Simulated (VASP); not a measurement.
# TiClO (Pmmn) in VASP: further runs, part 2 of 2

VASP 6.6.1.

## Step 4: Single point, PBEsol

This run uses another cell than the first one, of 16.12 Å³/atom.

Input file INCAR:

```
SYSTEM = TiClO
ALGO     = Normal         ! electronic algorithm
EDIFF    = 1E-7           ! SCF threshold, eV
ENCUT    = 520            ! plane-wave cutoff, eV
GGA      = PS             ! functional
ISIF     = 2              ! what is computed and relaxed
ISMEAR   = -1             ! smearing method
LASPH    = .True.         ! aspherical terms in the spheres
LCHARG   = .False.        ! write CHGCAR
LREAL    = .False.        ! projectors in reciprocal space
LWAVE    = .False.        ! write WAVECAR
NBANDS   = 34             ! bands
NELM     = 80             ! most SCF steps
PREC     = Accurate       ! precision mode
SIGMA    = 0.1            ! smearing width, eV
```

Input file KPOINTS:

```
k-points
0
Gamma
  8 7 4
  0 0 0
```

Input file POSCAR:

```
TiClO
1.0
    3.3110010475      0.0000000000      0.0000000000
    0.0000000000      3.7126313520      0.0000000000
    0.0000000000      0.0000000000      7.8660764530
Ti Cl O
2 2 2
Direct
    0.0000000000      0.5000000000      0.1220000000
    0.5000000000      0.0000000000      0.8780000000
    0.5000000000      0.5000000000      0.3200000000
    0.0000000000      0.0000000000      0.6800000000
    0.5000000000      0.5000000000      0.9350000000
    0.0000000000      0.0000000000      0.0650000000
```

Potentials or basis: VASP PAW PBE potentials, release 64 (Ti_sv, Cl, O).

Run with:

```bash
$ cat potpaw_PBE.64/Ti_sv/POTCAR potpaw_PBE.64/Cl/POTCAR potpaw_PBE.64/O/POTCAR > POTCAR
$ mpirun -np 1 vasp_std > vasp.out
```

OUTCAR:

```text
SYSTEM = TiClO
   EDIFF = 1E-7
   ENCUT = 520
   GGA = PS
   ISIF = 2
   ISMEAR = -1
   LASPH = .True.
   LREAL = .False.
   NELM = 80
   PREC = Accurate

 ion  position               nearest neighbor table
   1  0.000  0.500  0.122-   6 1.91   6 1.91   5 2.21   5 2.21   3 2.27   3 2.27
   2  0.500  0.000  0.878-   5 1.91   5 1.91   6 2.21   6 2.21   4 2.27   4 2.27
   3  0.500  0.500  0.320-   1 2.27   1 2.27
   4  0.000  0.000  0.680-   2 2.27   2 2.27
   5  0.500  0.500  0.935-   2 1.91   2 1.91   1 2.21   1 2.21
   6  0.000  0.000  0.065-   1 1.91   1 1.91   2 2.21   2 2.21

  LATTYP: Found a simple orthorhombic cell.
 ALAT       =     3.3110010475
 B/A-ratio  =     1.1213017751
 C/A-ratio  =     2.3757396449

  Lattice vectors:

 A1 = (   3.3110010475,   0.0000000000,   0.0000000000)
 A2 = (   0.0000000000,   3.7126313520,   0.0000000000)
 A3 = (   0.0000000000,   0.0000000000,   7.8660764530)

Analysis of symmetry for initial positions (statically):
=====================================================================
 Subroutine PRICEL returns:
 Original cell was already a primitive cell.
[... 176 lines left out ...]
  free energy    TOTEN  =       -44.74470762 eV

  energy without entropy =      -44.57583368  energy(sigma->0) =      -44.66027065

 E-fermi :   6.1057     XC(G=0): -10.0396

 val. band max:        6.0838904112   @ k =   0.0000   0.1429   0.0000
 cond. band min:       6.1137264982   @ k =   0.2500   0.1429   0.5000
 fundamental gap:      0.0298360870
 Fermi energy:         6.1056803022

 k-point     1 :       0.0000    0.0000    0.0000
  band No.  band energies     occupation
      1     -52.0680      2.00000
      2     -52.0269      2.00000
      3     -28.6936      2.00000
      4     -28.5689      2.00000
      5     -28.4818      2.00000
      6     -28.3911      2.00000
[... 877 lines left out ...]
     33       8.8542      0.00000
     34       9.0867      0.00000

 [... further k-points ...]
[... 5 lines left out ...]
  --------------------------------------------------------------------------------------
  -------------------------------------------------------------------------------------
  Total        1.1600342      4.1587810      5.6843508      0.0000000      0.0000000      0.0000000
  in kB       19.2212688     68.9092189     94.1872553      0.0000000      0.0000000      0.0000000
  external PRESSURE =      60.7725810 kB  Pullay stress =       0.0000000 kB

 VOLUME and BASIS-vectors are now :
 -----------------------------------------------------------------------------
  energy-cutoff  :      520.00
  volume of cell :       96.69
      direct lattice vectors                 reciprocal lattice vectors
     3.311001048  0.000000000  0.000000000     0.302023462  0.000000000  0.000000000
     0.000000000  3.712631352  0.000000000     0.000000000  0.269350739  0.000000000
     0.000000000  0.000000000  7.866076453     0.000000000  0.000000000  0.127128182

 POSITION                                       TOTAL-FORCE (eV/Angst)
 -----------------------------------------------------------------------------------
      0.00000      1.85632      0.95966         0.000000      0.000000     -1.818063
      1.65550      0.00000      6.90642         0.000000      0.000000      1.818063
      1.65550      1.85632      2.51714         0.000000      0.000000      1.838734
      0.00000      0.00000      5.34893         0.000000      0.000000     -1.838734
      1.65550      1.85632      7.35478         0.000000      0.000000      0.243192
      0.00000      0.00000      0.51129         0.000000      0.000000     -0.243192
 -----------------------------------------------------------------------------------
    total drift:                                0.000000      0.000000      0.000000

  FREE ENERGIE OF THE ION-ELECTRON SYSTEM (eV)
  ---------------------------------------------------
  free  energy   TOTEN  =       -44.7447076234 eV

  energy  without entropy=      -44.5758336775  energy(sigma->0) =      -44.66027065
```

OSZICAR:

```text
N       E                     dE             d eps       ncg     rms          rms(c)
DAV:   1     0.641985579488E+03    0.64199E+03   -0.24545E+04  4080   0.159E+03
DAV:   2     0.455319049643E+02   -0.59645E+03   -0.56648E+03  4280   0.472E+02
DAV:   3    -0.460247368143E+02   -0.91557E+02   -0.89690E+02  6008   0.173E+02
DAV:   4    -0.528687786217E+02   -0.68440E+01   -0.68092E+01  6326   0.429E+01
DAV:   5    -0.532366174517E+02   -0.36784E+00   -0.36766E+00  5650   0.804E+00    0.247E+01
DAV:   6    -0.449629276223E+02    0.82737E+01   -0.39804E+01  5710   0.572E+01    0.900E+00
DAV:   7    -0.448333560915E+02    0.12957E+00   -0.57631E+00  5288   0.190E+01    0.745E+00
DAV:   8    -0.447827205153E+02    0.50636E-01   -0.12547E+00  4868   0.964E+00    0.199E+00
DAV:   9    -0.447477956428E+02    0.34925E-01   -0.17220E-01  5600   0.391E+00    0.873E-01
DAV:  10    -0.447452541192E+02    0.25415E-02   -0.19143E-02  5698   0.101E+00    0.487E-01
DAV:  11    -0.447446754875E+02    0.57863E-03   -0.29895E-03  5358   0.511E-01    0.167E-01
DAV:  12    -0.447447025640E+02   -0.27076E-04   -0.16442E-03  5332   0.295E-01    0.783E-02
DAV:  13    -0.447446867044E+02    0.15860E-04   -0.12760E-04  4676   0.765E-02    0.663E-02
DAV:  14    -0.447447055928E+02   -0.18888E-04   -0.23938E-05  5294   0.388E-02    0.434E-02
DAV:  15    -0.447447069207E+02   -0.13280E-05   -0.60416E-05  4670   0.582E-02    0.798E-03
DAV:  16    -0.447447076220E+02   -0.70129E-06   -0.96268E-06  4994   0.166E-02    0.103E-02
DAV:  17    -0.447447076234E+02   -0.14015E-08   -0.62731E-07  4588   0.759E-03
   1 F= -.44744708E+02 E0= -.44660271E+02  d E =-.168874E+00
```

stdout:

```text
POSCAR found type information on POSCAR TiClO
 POSCAR found :  3 types and       6 ions
 scaLAPACK will be used
 -----------------------------------------------------------------------------
|                                                                             |
|                                                                             |
|     You enforced a specific xc type in the INCAR file but a different       |
|     I HOPE YOU KNOW WHAT YOU ARE DOING!                                     |
|                                                                             |
 -----------------------------------------------------------------------------

 LDA part: xc-table for (Slater+PW92), standard interpolation
 POSCAR, INCAR and KPOINTS ok, starting setup
 FFT: planning ... GRIDC
 FFT: planning ... GRID_SOFT
 FFT: planning ... GRID
 WAVECAR not read
 entering main loop
```

Run time: 1.8 min. Hardware: 1 thread of AMD EPYC 9R45 (Zen 5), shared host; peak memory 0.28 GiB.

Results:

| Quantity | Value |
| --- | --- |
| Free energy | -44.7447 eV |
| Pressure | 6.1 GPa |
| Largest force | 1.839 eV/Å |
| Band gap on the k mesh | zero (bands 25 and 26 overlap by 0.77 eV) |

Forces on the atoms (eV/Å):
```
Ti   0.000  0.000 -1.818
Ti   0.000  0.000  1.818
Cl   0.000  0.000  1.839
Cl   0.000  0.000 -1.839
O    0.000  0.000  0.243
O    0.000  0.000 -0.243
```

Caveat: the cell stands under pressure; the PAW data sets were made with another functional, which shifts forces and pressure a little; semilocal functionals often make such compounds metallic where correlation or magnetic order opens a gap, which also shifts bond lengths.

## Step 5: Single point, PBEsol

This run uses another cell than the first one, of 16.46 Å³/atom.

Input file INCAR:

```
PREC     = Accurate       # precision mode
ENCUT    = 520            # plane-wave cutoff, eV
EDIFF    = 1E-6           # SCF threshold, eV
ISMEAR   = -1             # smearing method
SIGMA    = 0.1            # smearing width, eV
LREAL    = False          # projectors in reciprocal space
LASPH    = True           # aspherical terms in the spheres
NELM     = 100            # most SCF steps
ALGO     = Normal         # electronic algorithm
ISIF     = 2              # what is computed and relaxed
LWAVE    = False          # write WAVECAR
LCHARG   = False          # write CHGCAR
GGA      = PS             # functional
NBANDS   = 34             # bands
```

Input file KPOINTS:

```
Automatic mesh
0
Gamma
  8 7 4
```

Changes to POSCAR since step 4:

```diff
@@ -2,5 +2,5 @@
 1.0
-    3.3110010475      0.0000000000      0.0000000000
-    0.0000000000      3.7126313520      0.0000000000
-    0.0000000000      0.0000000000      7.8660764530
+    3.3343187245      0.0000000000      0.0000000000
+    0.0000000000      3.7387775047      0.0000000000
+    0.0000000000      0.0000000000      7.9214731827
 Ti Cl O
```

Run with:

```bash
$ cat potpaw_PBE.64/Ti_sv/POTCAR potpaw_PBE.64/Cl/POTCAR potpaw_PBE.64/O/POTCAR > POTCAR
$ mpirun -np 1 vasp_std > vasp.out
```

It took 1.8 min on 1 thread of AMD EPYC 9R45 (Zen 5), shared host; peak memory 0.28 GiB.

The run converged. Its results:

- Free energy: -44.8062 eV
- Pressure: 3.3 GPa
- Largest force: 1.814 eV/Å
- Band gap on the k mesh: zero (bands 25 and 26 overlap by 0.76 eV)

Forces in eV/Å, atoms in the order of the input:
```
Ti   0.000  0.000 -1.814
Ti   0.000  0.000  1.814
Cl   0.000  0.000  1.550
Cl   0.000  0.000 -1.550
O    0.000  0.000  0.253
O    0.000  0.000 -0.253
```

Stress tensor (GPa, compression positive):
```
-0.47  0.00  0.00
 0.00  3.54  0.00
 0.00  0.00  6.83
```

Levels at points of the mesh, in eV from the Fermi level:
```tsv
k point	band 20	band 21	band 22	band 23	band 24	band 25	band 26	band 27	band 28	band 29
(0.00, 0.00, 0.00)	-4.79	-4.63	-4.42	-4.29	-3.92	-0.59	-0.39	-0.12	0.52	1.40
(0.50, 0.00, 0.00)	-5.50	-4.62	-4.62	-4.36	-4.36	0.11	0.11	0.73	0.73	0.86
(0.00, 0.00, 0.50)	-4.89	-4.83	-4.55	-4.44	-3.96	-0.57	-0.39	-0.13	0.52	1.34
(0.50, 0.00, 0.50)	-5.46	-4.69	-4.69	-4.36	-4.36	0.12	0.12	0.74	0.74	0.84
```

Caveat: the cell stands under pressure; the PAW data sets were made with another functional, which shifts forces and pressure a little; this functional lacks dispersion, which binds the layers, so the pressure and a relaxed spacing across them are unreliable; semilocal functionals often make such compounds metallic where correlation or magnetic order opens a gap, which also shifts bond lengths.

## Step 6: Summary

| cell | gap on the mesh (eV) | pressure (GPa) | largest force (eV/Å) |
| --- | --- | --- | --- |
| a = 3.424, b = 3.840, c = 8.136 Å, 6 atoms | none | -5.3 | 1.77 |
| a = 3.446, b = 3.864, c = 8.187 Å, 6 atoms | none | -6.9 | 1.76 |
| a = 3.311, b = 3.713, c = 7.866 Å, 6 atoms | none | 6.1 | 1.84 |
| a = 3.334, b = 3.739, c = 7.921 Å, 6 atoms | none | 3.3 | 1.81 |

Alike in all rows: task single point; level PBEsol; potentials or basis VASP PAW PBE potentials, release 64 (Ti_sv, Cl, O); no spin polarisation; k mesh 8 × 7 × 4; cutoff (eV) 520; smearing fermi-dirac 0.1 eV.

Caveats: the PAW data sets were made with another functional, which shifts forces and pressure a little; semilocal functionals often make such compounds metallic where correlation or magnetic order opens a gap, which also shifts bond lengths; this functional lacks dispersion, which binds the layers, so the pressure and a relaxed spacing across them are unreliable (at least some runs); the cell stands under tension (at least some runs); the cell stands under pressure (at least some runs).

Total energies depend on the potentials used, so only differences within one code and one set of settings carry meaning.
